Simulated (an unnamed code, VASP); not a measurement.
# Cross-check of AlIn2N3 between VASP and the unnamed code

One calculation is typed for both programs; each brings its own data sets. How far apart do they land? The cell is taken from a series of runs on this material, whose earlier steps may have relaxed, scaled, displaced or heated it; both programs get it as it stands.

Main program and level: unnamed code; plane waves, with VASP 6.6.1 beside it; PBE and r2SCAN.

### Step 1. Starting point

The structure is orthorhombic, space group Cmc2_1 (No. 36). The conventional cell has a = 10.296 Å, b = 5.926 Å, c = 5.500 Å, α = 90.00°, β = 90.00°, γ = 90.00°. Nearest to Al lie 4 N at 1.90 to 1.92 Å. Nearest to In lie 4 N at 2.18 to 2.20 Å. N has 1 Al at 1.90 Å and 3 In at 2.18 to 2.20 Å nearest. Nearest to N lie 2 Al at 1.91 to 1.92 Å and 2 In at 2.19 Å. Farther neighbours and most contacts between anions are not listed.

### Step 2. VASP: single point, PBE

A single point takes one fixed geometry, so differences don't come from the geometry; what else differs is listed under the comparison.

Lines of VASP's logs that name or quote its potential files are left out.

File INCAR:

```
SYSTEM = AlIn2N3
PREC = Accurate
ENCUT = 600
EDIFF = 1E-06
NELM = 120
ISMEAR = -1
SIGMA = 0.02
LREAL = .FALSE.
ALGO = Normal
GGA = PE
NBANDS = 56
LORBIT = 11
LWAVE = .FALSE.
LCHARG = .FALSE.
ISIF = 2
LASPH = .TRUE.
GGA_COMPAT = .FALSE.
EFERMI = MIDGAP
KPAR = 2
```

File POSCAR:

```
AlIn2N3
1.0
    5.1481021059     -2.9628729689      0.0000000000
    5.1481021059      2.9628729689      0.0000000000
    0.0000000000      0.0000000000      5.5000380000
Al In N
2 4 6
Direct
    0.3412430000      0.6587570000      0.9892180000
    0.6587570000      0.3412430000      0.4892180000
    0.9882950000      0.3354130000      0.9871210000
    0.6645870000      0.0117050000      0.9871210000
    0.0117050000      0.6645870000      0.4871210000
    0.3354130000      0.9882950000      0.4871210000
    0.9688550000      0.3329590000      0.3856370000
    0.6670410000      0.0311450000      0.3856370000
    0.0311450000      0.6670410000      0.8856370000
    0.3329590000      0.9688550000      0.8856370000
    0.3686430000      0.6313570000      0.3372660000
    0.6313570000      0.3686430000      0.8372660000
```

File KPOINTS:

```
Automatic mesh
0
Gamma
6 6 4
0 0 0
```

PAW data sets: Al, In_d and N (PBE family, release 64).

Launch:

```
> mpirun -np 2 vasp_std
```

Numbers of over 12 decimals in the logs are rounded to 6 here.

The program printed:

```text
[banner, memory and clock lines left out]
running    2 mpi-ranks, on    1 nodes
 distrk:  each k-point on    1 cores,    2 groups
 distr:  one band on    1 cores,    1 groups

 POSCAR found type information on POSCAR AlInN
 POSCAR found :  3 types and      12 ions
 LDA part: xc-table for (Slater+PW92), standard interpolation
 POSCAR, INCAR and KPOINTS ok, starting setup
 FFT: planning ... GRIDC
 FFT: planning ... GRID_SOFT
 FFT: planning ... GRID
 WAVECAR not read
 entering main loop
       N       E                     dE             d eps       ncg     rms          rms(c)
DAV:   1     0.113335596919E+04    0.11334E+04   -0.43151E+04  4448   0.222E+03
DAV:   2     0.155600583383E+03   -0.97776E+03   -0.93474E+03  4408   0.607E+02
DAV:   3    -0.656937510970E+02   -0.22129E+03   -0.21302E+03  5144   0.249E+02
DAV:   4    -0.866228883663E+02   -0.20929E+02   -0.20757E+02  5992   0.782E+01
DAV:   5    -0.870043963491E+02   -0.38151E+00   -0.38097E+00  5776   0.124E+01    0.238E+01
DAV:   6    -0.720453608194E+02    0.14959E+02   -0.54799E+01  6880   0.643E+01    0.215E+01
DAV:   7    -0.725532064257E+02   -0.50785E+00   -0.73029E+00  4920   0.138E+01    0.555E+00
DAV:   8    -0.724541773536E+02    0.99029E-01   -0.58457E-01  6904   0.565E+00    0.424E+00
DAV:   9    -0.724225202239E+02    0.31657E-01   -0.11988E-01  6880   0.372E+00    0.736E-01
DAV:  10    -0.724199927718E+02    0.25275E-02   -0.22614E-02  6624   0.152E+00    0.410E-01
DAV:  11    -0.724209110856E+02   -0.91831E-03   -0.60051E-03  6384   0.436E-01    0.281E-01
DAV:  12    -0.724213271344E+02   -0.41605E-03   -0.67750E-04  6400   0.153E-01    0.122E-01
DAV:  13    -0.724214257120E+02   -0.98578E-04   -0.12305E-04  5168   0.841E-02    0.262E-02
DAV:  14    -0.724214303392E+02   -0.46272E-05   -0.33036E-05  5528   0.275E-02    0.203E-02
DAV:  15    -0.724214317800E+02   -0.14408E-05   -0.57719E-06  4504   0.164E-02    0.833E-03
DAV:  16    -0.724214324167E+02   -0.63671E-06   -0.21714E-06  4072   0.105E-02
   1 F= -.72421432E+02 E0= -.72421432E+02  d E =-.506694E-11
```

OUTCAR, selected parts (step 2):

```text
ion  position               nearest neighbor table
   1  0.341  0.659  0.989-   9 1.90  10 1.90  12 1.91  11 1.92   3 3.32   4 3.32   2 3.33   2 3.33
                             5 3.36   6 3.36   6 3.38   5 3.38   3 3.48   4 3.48   4 3.48   3 3.48
   2  0.659  0.341  0.489-   7 1.90   8 1.90  11 1.91  12 1.92   6 3.32   5 3.32   1 3.33   1 3.33
                             3 3.36   4 3.36   4 3.38   3 3.38   5 3.48   6 3.48   6 3.48   5 3.48
   3  0.988  0.335  0.987-   9 2.18  10 2.18  12 2.19   7 2.20   1 3.32   4 3.33   2 3.36   2 3.38
                             5 3.42   5 3.42   6 3.43   6 3.43   4 3.47   4 3.47   1 3.48   1 3.48
   4  0.665  0.012  0.987-  10 2.18   9 2.18  12 2.19   8 2.20   1 3.32   3 3.33   2 3.36   2 3.38
                             6 3.42   6 3.42   5 3.43   5 3.43   3 3.47   3 3.47   1 3.48   1 3.48
   5  0.012  0.665  0.487-   7 2.18   8 2.18  11 2.19   9 2.20   2 3.32   6 3.33   1 3.36   1 3.38
                             3 3.42   3 3.42   4 3.43   4 3.43   6 3.47   6 3.47   2 3.48   2 3.48
   6  0.335  0.988  0.487-   8 2.18   7 2.18  11 2.19  10 2.20   2 3.32   5 3.33   1 3.36   1 3.38
                             4 3.42   4 3.42   3 3.43   3 3.43   5 3.47   5 3.47   2 3.48   2 3.48
   7  0.969  0.333  0.386-   2 1.90   5 2.18   6 2.18   3 2.20
   8  0.667  0.031  0.386-   2 1.90   6 2.18   5 2.18   4 2.20
   9  0.031  0.667  0.886-   1 1.90   3 2.18   4 2.18   5 2.20
  10  0.333  0.969  0.886-   1 1.90   4 2.18   3 2.18   6 2.20
  11  0.369  0.631  0.337-   2 1.91   1 1.92   5 2.19   6 2.19
  12  0.631  0.369  0.837-   1 1.91   2 1.92   3 2.19   4 2.19

  LATTYP: Found a base centered orthorhombic cell.
 ALAT       =     5.9257459378
 B/A-ratio  =     1.7375372350
 C/A-ratio  =     0.9281596035

 Subroutine GETGRP returns: Found  4 space group operations
 (whereof  2 operations were pure point group operations)

The static configuration has the point symmetry C_1h.
 The point group associated with its full space group is C_2v.

 Found     39 irreducible k-points:

   k-points           NKPTS =     39   k-points in BZ     NKDIM =     39   number of bands    NBANDS=     56

   dimension x,y,z NGX =    48 NGY =   48 NGZ =   48
   dimension x,y,z NGXF=    96 NGYF=   96 NGZF=   96

   ENCUT  =  600.0 eV  44.10 Ry    6.64 a.u.  11.86 11.86 10.98*2*pi/ulx,y,z

   NELECT =      88.0000    total number of electrons

 k-points in reciprocal lattice and weights: Automatic mesh
   0.00000000  0.00000000  0.00000000       0.007
   0.16666667 -0.00000000  0.00000000       0.028
   0.33333333  0.00000000  0.00000000       0.028
   0.50000000 -0.00000000  0.00000000       0.014
   0.16666667  0.16666667  0.00000000       0.014
   0.33333333  0.16666667  0.00000000       0.028
   0.50000000  0.16666667  0.00000000       0.028
  -0.33333333  0.16666667  0.00000000       0.028
  -0.16666667  0.16666667  0.00000000       0.014
[...]
-0.33333333  0.33333333  0.50000000       0.014
   0.50000000  0.50000000  0.50000000       0.007

 average (electrostatic) potential at core
       1 -71.9545       2 -71.9545       3 -93.4474       4 -93.4474       5 -93.4474
       6 -93.4474       7 -60.8209       8 -60.8209       9 -60.8209      10 -60.8209
      11 -60.6712      12 -60.6712

 E-fermi :   6.5547

 k-point     1 :       0.0000    0.0000    0.0000
  band No.  band energies     occupation
    ...
     40       5.5124      2.00000
     41       5.5288      2.00000
     42       6.0677      2.00000
     43       6.1020      2.00000
     44       6.1149      2.00000
     45       6.9945      0.00000
     46       9.5335      0.00000
     47      11.0884      0.00000
     48      11.4484      0.00000
     49      12.0060      0.00000
    ...

 k-point     2 :       0.1667   -0.0000    0.0000
  band No.  band energies     occupation
    ...
     40       5.0068      2.00000
     41       5.2864      2.00000
     42       5.4832      2.00000
     43       6.0051      2.00000
     44       6.0335      2.00000
     45       7.7328      0.00000
     46       9.9610      0.00000
     47      11.0575      0.00000
     48      11.5506      0.00000
     49      11.7915      0.00000
    ...

 k-point     3 :       0.3333    0.0000    0.0000
  band No.  band energies     occupation
    ...
     40       4.9420      2.00000
     41       5.0100      2.00000
     42       5.3677      2.00000
     43       5.7846      2.00000
     44       5.8126      2.00000
     45       8.7318      0.00000
     46      10.4977      0.00000
     47      10.6570      0.00000
     48      11.2986      0.00000
     49      11.6722      0.00000
    ...

  Total       -0.1806425     -0.1814998     -0.1346065      0.0000000      0.0000000      0.0000000
  in kB       -1.7249429     -1.7331285     -1.2853482      0.0000000      0.0000000      0.0000000
  external PRESSURE =      -1.5811398 kB  Pullay stress =       0.0000000 kB

  energy-cutoff  :      600.00
  volume of cell :      167.79
      direct lattice vectors                 reciprocal lattice vectors
     5.148102106 -2.962872969  0.000000000     0.097123171 -0.168755126  0.000000000
     5.148102106  2.962872969  0.000000000     0.097123171  0.168755126  0.000000000
     0.000000000  0.000000000  5.500038000     0.000000000  0.000000000  0.181816926

 POSITION                                       TOTAL-FORCE (eV/Angst)
 -----------------------------------------------------------------------------------
      5.14810      0.94075      5.44074         0.000000     -0.000838      0.002172
      5.14810     -0.94075      2.69072         0.000000      0.000838      0.002172
      6.81458     -1.93441      5.42920         0.000939     -0.000888      0.001665
      3.48162     -1.93441      5.42920        -0.000939     -0.000888      0.001665
      3.48162      1.93441      2.67918        -0.000939      0.000888      0.001665
      6.81458      1.93441      2.67918         0.000939      0.000888      0.001665
      6.70187     -1.88408      2.12102         0.005282     -0.002865     -0.004158
      3.59433     -1.88408      2.12102        -0.005282     -0.002865     -0.004158
      3.59433      1.88408      4.87104        -0.005282      0.002865     -0.004158
      6.70187      1.88408      4.87104         0.005282      0.002865     -0.004158
      5.14810      0.77839      1.85498         0.000000      0.004627      0.002813
      5.14810     -0.77839      4.60499         0.000000     -0.004627      0.002813
 -----------------------------------------------------------------------------------
    total drift:                                0.000000      0.000000     -0.000619

  FREE ENERGIE OF THE ION-ELECTRON SYSTEM (eV)
  ---------------------------------------------------
  free  energy   TOTEN  =       -72.4214324167 eV

  energy  without entropy=      -72.4214324167  energy(sigma->0) =      -72.42143242

 total charge
# of ion       s       p       d       tot
------------------------------------------
    1        0.365   0.417   0.000   0.782
    2        0.365   0.417   0.000   0.782
    3        0.753   0.745   9.989  11.487
    4        0.753   0.745   9.989  11.487
    5        0.753   0.745   9.989  11.487
    6        0.753   0.745   9.989  11.487
    7        1.236   2.438   0.000   3.674
    8        1.236   2.438   0.000   3.674
    9        1.236   2.438   0.000   3.674
   10        1.236   2.438   0.000   3.674
   11        1.231   2.484   0.000   3.716
   12        1.231   2.484   0.000   3.716
--------------------------------------------------
tot         11.147  18.537  39.957  69.641

[... 3 further parts left out ...]
```

The run ends at a pressure of -0.16 GPa, with forces up to 0.0073 eV/Å.

### Step 3. The unnamed code: single point, PBE

The unnamed code runs on its PAW soft_1 files.

The same cell, functional, mesh and smearing now go to the unnamed code, which takes its cutoff from its data sets.

File input.yaml:

```yaml
crystal:
  lattice:
    - [5.1481021059, -2.9628729689, 0.0]
    - [5.1481021059, 2.9628729689, 0.0]
    - [0.0, 0.0, 5.500038]
  atoms:
    - { symbol: Al, position: [0.341243, 0.658757, 0.989218] }
    - { symbol: Al, position: [0.658757, 0.341243, 0.489218] }
    - { symbol: In, position: [0.988295, 0.335413, 0.987121] }
    - { symbol: In, position: [0.664587, 0.011705, 0.987121] }
    - { symbol: In, position: [0.011705, 0.664587, 0.487121] }
    - { symbol: In, position: [0.335413, 0.988295, 0.487121] }
    - { symbol: "N", position: [0.968855, 0.332959, 0.385637] }
    - { symbol: "N", position: [0.667041, 0.031145, 0.385637] }
    - { symbol: "N", position: [0.031145, 0.667041, 0.885637] }
    - { symbol: "N", position: [0.332959, 0.968855, 0.885637] }
    - { symbol: "N", position: [0.368643, 0.631357, 0.337266] }
    - { symbol: "N", position: [0.631357, 0.368643, 0.837266] }
kpoints:
  mp_grid: { grid: [6, 6, 4] }
  band_path:
    path:
      - [[0.0, 0.0, 0.0], [0.5, 0.5, 0.0], [0.3328079, 0.6671921, 0.0]]
      - [[-0.3328079, 0.3328079, 0.0], [0.0, 0.0, 0.0], [0.0, 0.0, 0.5], [-0.3328079, 0.3328079, 0.5]]
      - [[0.3328079, 0.6671921, 0.5], [0.5, 0.5, 0.5], [0.5, 0.5, 0.0]]
      - [[0.0, 0.0, 0.0], [0.0, 0.5, 0.0], [0.0, 0.5, 0.5], [0.0, 0.0, 0.5], [0.5, 0.5, 0.5]]
    npoints: 10
hamiltonian:
  xc: pbe
  pseudopotentials: { kind: paw, paw: { folder: soft_1 } }
scf:
  occupations: { method: fermi_dirac, width: 0.02 }
  n_extra_bands: 8
output:
  eigenvalues: true
  forces: true
  stress: true
  write_density: true
  write_potential: true
  elf: true
  volumetric_format: npy
```

Launch:

```
> dft run input.yaml --threads 2 --pin off --max-ram 92160MiB --backend cuda --events-out ev --progress --plain --runs-dir out --devices 1 --max-vram 13GiB
```

The program printed:

```text
scf.n_extra_bands = 8 over 44 filled bands (N_el = 88.0): the run solves 52 bands
GPUs: using 1 of 1 available (devices: 1).
Engine: dft, x86_64-unknown-linux-gnu
Pseudopotentials: kind: paw
Pseudopotential: Al, paw, valence charge 3, recommended cutoff 420 eV (normal), soft_1/Al.paw
Pseudopotential: In, paw, valence charge 13, recommended cutoff 420 eV (normal), soft_1/In.paw
Pseudopotential: N, paw, valence charge 5, recommended cutoff 420 eV (normal), soft_1/N.paw
Functional definition: PBE
  parameter kappa = 0.804
  parameter beta = 0.066725
  exchange = pbe_x(kappa = kappa, mu = beta*pi^2/3)
  correlation = pbe_c(beta = beta)
device memory: the entry about to start is reckoned to put 2.8 GiB on a device that reports 41.1 GiB free (of which the cap on the GPU budget leaves the run 13.0 GiB)
GPU FFT provider: cuFFT
GPU libraries: cuBLAS 13.8.2, cuFFT 12.4.0, cuSOLVER 12.3.4
Crystal: 12 atoms, lattice volume = 167.786 Å³
Basis set: ecut = 420 eV, 3247 PW (Γ), exchange–correlation on 80×80×80 points (8 copies of the dense FFT grid, shifted against one another)
Bands: 52, of which v1, the nominal top of the filled ones, is band 44 counted from 1 (43 counted from 0)
Symmetry: 4 space group operations
Space group: Cmc21 (ITA 36), of the structure as read, at distance tolerance 5.5e-5 Å
k-points: 39 of 144 (time reversal used)
Non-local potential: Al, projectors of the file, l = 0: 2, l = 1: 2, l = 2: 1
Non-local potential: In, projectors of the file, l = 0: 2, l = 1: 2, l = 2: 2, l = 3: 1
Non-local potential: N, projectors of the file, l = 0: 2, l = 1: 2, l = 2: 1
PAW form: soft (Blöchl's): semilocal exchange-correlation on the pseudo side does not see the compensation charge
PAW one-centre angular grid: Al, 110 points (default); XC on 64 Gauss nodes
PAW one-centre angular grid: In, 590 points (default); XC on 64 Gauss nodes
PAW one-centre angular grid: N, 110 points (default); XC on 64 Gauss nodes
Initial density: superposition of atomic densities (chi_scale 0.1, normalization cell, long waves kept (reshape's long-wave potential 0.07 eV rms))
Initial wavefunctions: pseudopotential atomic-orbital guess
GPU buffer pool allocated for 64000 grid points (all kernels)
GPU transforms: local potential and band sums: pruned to the plane-wave sphere, on 40×40×40
Functional: x = pbe(κ = 0.804, μ = 0.219515), c = pbe(β = 0.066725)
SCF iter   1: F=—  HF=-25779.384092 eV  |F-HF|=—  |Δ(HF+E_count)|=         —  Δρ=8.76e-2  dr2=1.65e1  ethr=3.10e-3  ⟨swp⟩=6.8  Hψ=7559  notcnv=0
preconditioner: auto → Resta (q_TF=auto, 2.450 Å⁻¹)  ε∞=4.7  [insulator: Δε(μ)=1.770 eV  Ē_g=13.947 eV  σ=0.020 eV  W_gap=1.00  n_scr=46 (ndim 8)  ℏωp=26.9 eV  f_vac=0.000  D(μ)=0.00/eV (n_scr^D=0)  ε∞_Penn≈4.7]
SCF iter   2: F=—  HF=-25775.364603 eV  |F-HF|=—  |Δ(HF+E_count)|=    4.02e0  Δρ=3.75e-2  dr2=1.39e0  ethr=3.10e-3  ⟨swp⟩=3.0  Hψ=4496  notcnv=0  defer=92
SCF iter   3: F=—  HF=-25775.123924 eV  |F-HF|=—  |Δ(HF+E_count)|=   2.41e-1  Δρ=1.82e-2  dr2=3.86e-1  ethr=1.58e-3  ⟨swp⟩=2.0  Hψ=2156  notcnv=0  defer=92
SCF iter   4: F=—  HF=-25775.085168 eV  |F-HF|=—  |Δ(HF+E_count)|=   3.88e-2  Δρ=2.13e-3  dr2=9.93e-3  ethr=4.39e-4  ⟨swp⟩=2.0  Hψ=2156  notcnv=0  defer=92
SCF iter   5: F=—  HF=-25775.091194 eV  |F-HF|=—  |Δ(HF+E_count)|=   6.03e-3  Δρ=9.38e-4  dr2=1.05e-3  ethr=1.13e-5  ⟨swp⟩=2.1  Hψ=3815  notcnv=0  defer=92
SCF iter   6: F=—  HF=-25775.091613 eV  |F-HF|=—  |Δ(HF+E_count)|=   4.19e-4  Δρ=1.55e-4  dr2=5.03e-5  ethr=1.19e-6  ⟨swp⟩=2.0  Hψ=3621  notcnv=0  defer=92
SCF iter   7: F=—  HF=-25775.091716 eV  |F-HF|=—  |Δ(HF+E_count)|=   1.04e-4  Δρ=3.27e-5  dr2=1.78e-6  ethr=5.71e-8  ⟨swp⟩=2.0  Hψ=3562  notcnv=0  defer=92
SCF iter   8: F=—  HF=-25775.091719 eV  |F-HF|=—  |Δ(HF+E_count)|=   2.08e-6  Δρ=8.59e-6  dr2=1.20e-7  ethr=2.02e-9  ⟨swp⟩=2.2  Hψ=3627  notcnv=0  defer=92
SCF iter   9: F=-25775.091719 eV  HF=-25775.091719 eV  |F-HF|=1.44e-9  |Δ(HF+E_count)|=   3.61e-8  Δρ=2.65e-6  dr2=1.12e-8  ethr=1.14e-10  ⟨swp⟩=17.2  Hψ=15289  notcnv=0
SCF 1 converged in 9 iterations: F = -25775.091719 eV  dr2 = 1.12e-8
  greatest PAW one-centre occupation: 0.984 electrons in one spin orbital (limit 2), on the In atom at site 2 (counted from 0), in its partial waves of l = 2
device memory: the entry about to start is reckoned to put 2.4 GiB on a device that reports 53.2 GiB free (of which the cap on the GPU budget leaves the run 13.0 GiB)
NSCF: frozen V_eff on 114 k-points
SCF converged after 9 iterations
Free energy (F): -25775.091719 eV
Harris-Foulkes:  -25775.091719 eV  (|F-HF|=1.44e-9)
Internal energy: -25775.091719 eV  (E = F + TS)
E sigma→0 (E₀):  -25775.091719 eV
Fermi energy:    9.068093 eV
--- Per-component energies (eV) ---
  E_band       = 1.190546
  E_kinetic    = 1693.737445
  E_local      = -5478.725106  (includes V_loc(G=0)·N_el)
  E_nonlocal   = 1542.998845
  E_hartree    = 2178.861301
  E_xc         = -1000.268916
  E_vxc        = -864.110530  (∫ρ·V_xc dr)
  E_paw        = -18553.879405  (= ΣΔE_a)
  E_vpaw       = -1250.439438  (= ΣTr[D̂ρ^β])
  E_aug_tail   = 0.005412  (compensation charges beyond the density's cutoff)
  E_ewald      = -6157.821293
  E_smearing   = -0.000000  (= −TS)
  E_closure    = 0.000000  (closes the sum)
  Σ components = -25775.091719   (vs F -25775.091719, Δ=0.00e0)
--- Forces (eV/Å), atoms counted from 1 ---
  atom   1  Al    -0.00000000    -0.00230192     0.00320059
  atom   2  Al     0.00000000     0.00230192     0.00320059
  atom   3  In     0.00055564    -0.00051653     0.00457089
  atom   4  In    -0.00055564    -0.00051653     0.00457089
  atom   5  In    -0.00055564     0.00051653     0.00457089
  atom   6  In     0.00055564     0.00051653     0.00457089
  atom   7  N      0.02833952    -0.01703974    -0.01577693
  atom   8  N     -0.02833952    -0.01703974    -0.01577693
  atom   9  N     -0.02833952     0.01703974    -0.01577693
  atom  10  N      0.02833952     0.01703974    -0.01577693
  atom  11  N     -0.00000000     0.02746350     0.01919699
  atom  12  N      0.00000000    -0.02746350     0.01919699
  max |Σ_I F_I| component: 2.90e-5 eV/Å
--- Stress (GPa, compression-positive) ---
       -0.159720      -0.000000      -0.000000
       -0.000000      -0.169376       0.000000
       -0.000000       0.000000      -0.121611
  P = ⅓ Tr σ = -0.1502 GPa (-1.502 kbar)
--- Band table (eV; the first three rows and the last of 39) ---
  k-point 0: bands = [... 40 lower, 8.0369, 8.5748, 8.6093, 8.6222, 9.5027, 12.0474, 13.6011, 13.9614, ... 4 higher]
  k-point 1: bands = [... 40 lower, 8.1401, 8.1711, 8.5048, 8.5120, 10.6156, 12.1095, 13.9923, 14.3424, ... 4 higher]
  k-point 2: bands = [... 40 lower, 8.3002, 8.3002, 8.3938, 8.3938, 11.7672, 11.7672, 14.4659, 14.4659, ... 4 higher]
  k-point 38: bands = [... 40 lower, 7.6353, 7.6353, 7.9235, 7.9235, 12.6212, 12.6212, 13.0723, 13.0723, ... 4 higher]
```

Elapsed: 11 s, on 1 × NVIDIA H100 80GB HBM3 (shared by up to 6 runs) with 2 threads of AMD EPYC 7R13 (Zen 3), shared host; peak memory 1.1 GiB.

In the SCF lines HF is the Harris–Foulkes energy and dr2 the Hartree energy of the density residual, in eV; the loop may stop once dr2 is under the threshold and the program's other checks hold. Hψ counts applications of the Hamiltonian.

### Step 4. Differences

Known differences besides the potentials themselves: the cutoff is 420 eV in the unnamed code and 600 eV in VASP. Total energies have different zeros and are not compared.

Both answers:

| quantity | unnamed code | VASP | difference |
| --- | --- | --- | --- |
| pressure (GPa) | -0.15 | -0.16 | +0.01 |
| gap on the k mesh (eV) | 0.881 | 0.880 | +0.001 |

The largest component of a force difference here is 23 meV/Å. A gap on the mesh is an upper bound, since the band edges may lie between its points.

(Continued in part 2 of 2.)

[Lines on the potential files, build, host, timing and source positions are cut from VASP's logs without a mark.]

[Logs are printed without paths, hosts, clocks, repeated set-up lines and the standing remarks that a program may print on its own settings, such as how far it seeks lower states.]

[Hosts, paths, dates, database ids (printed as entryN), source tags and the programs' standing remarks are cut or masked in the printed files.]

[VASP runs that did not converge can be left out without a line of their own.]
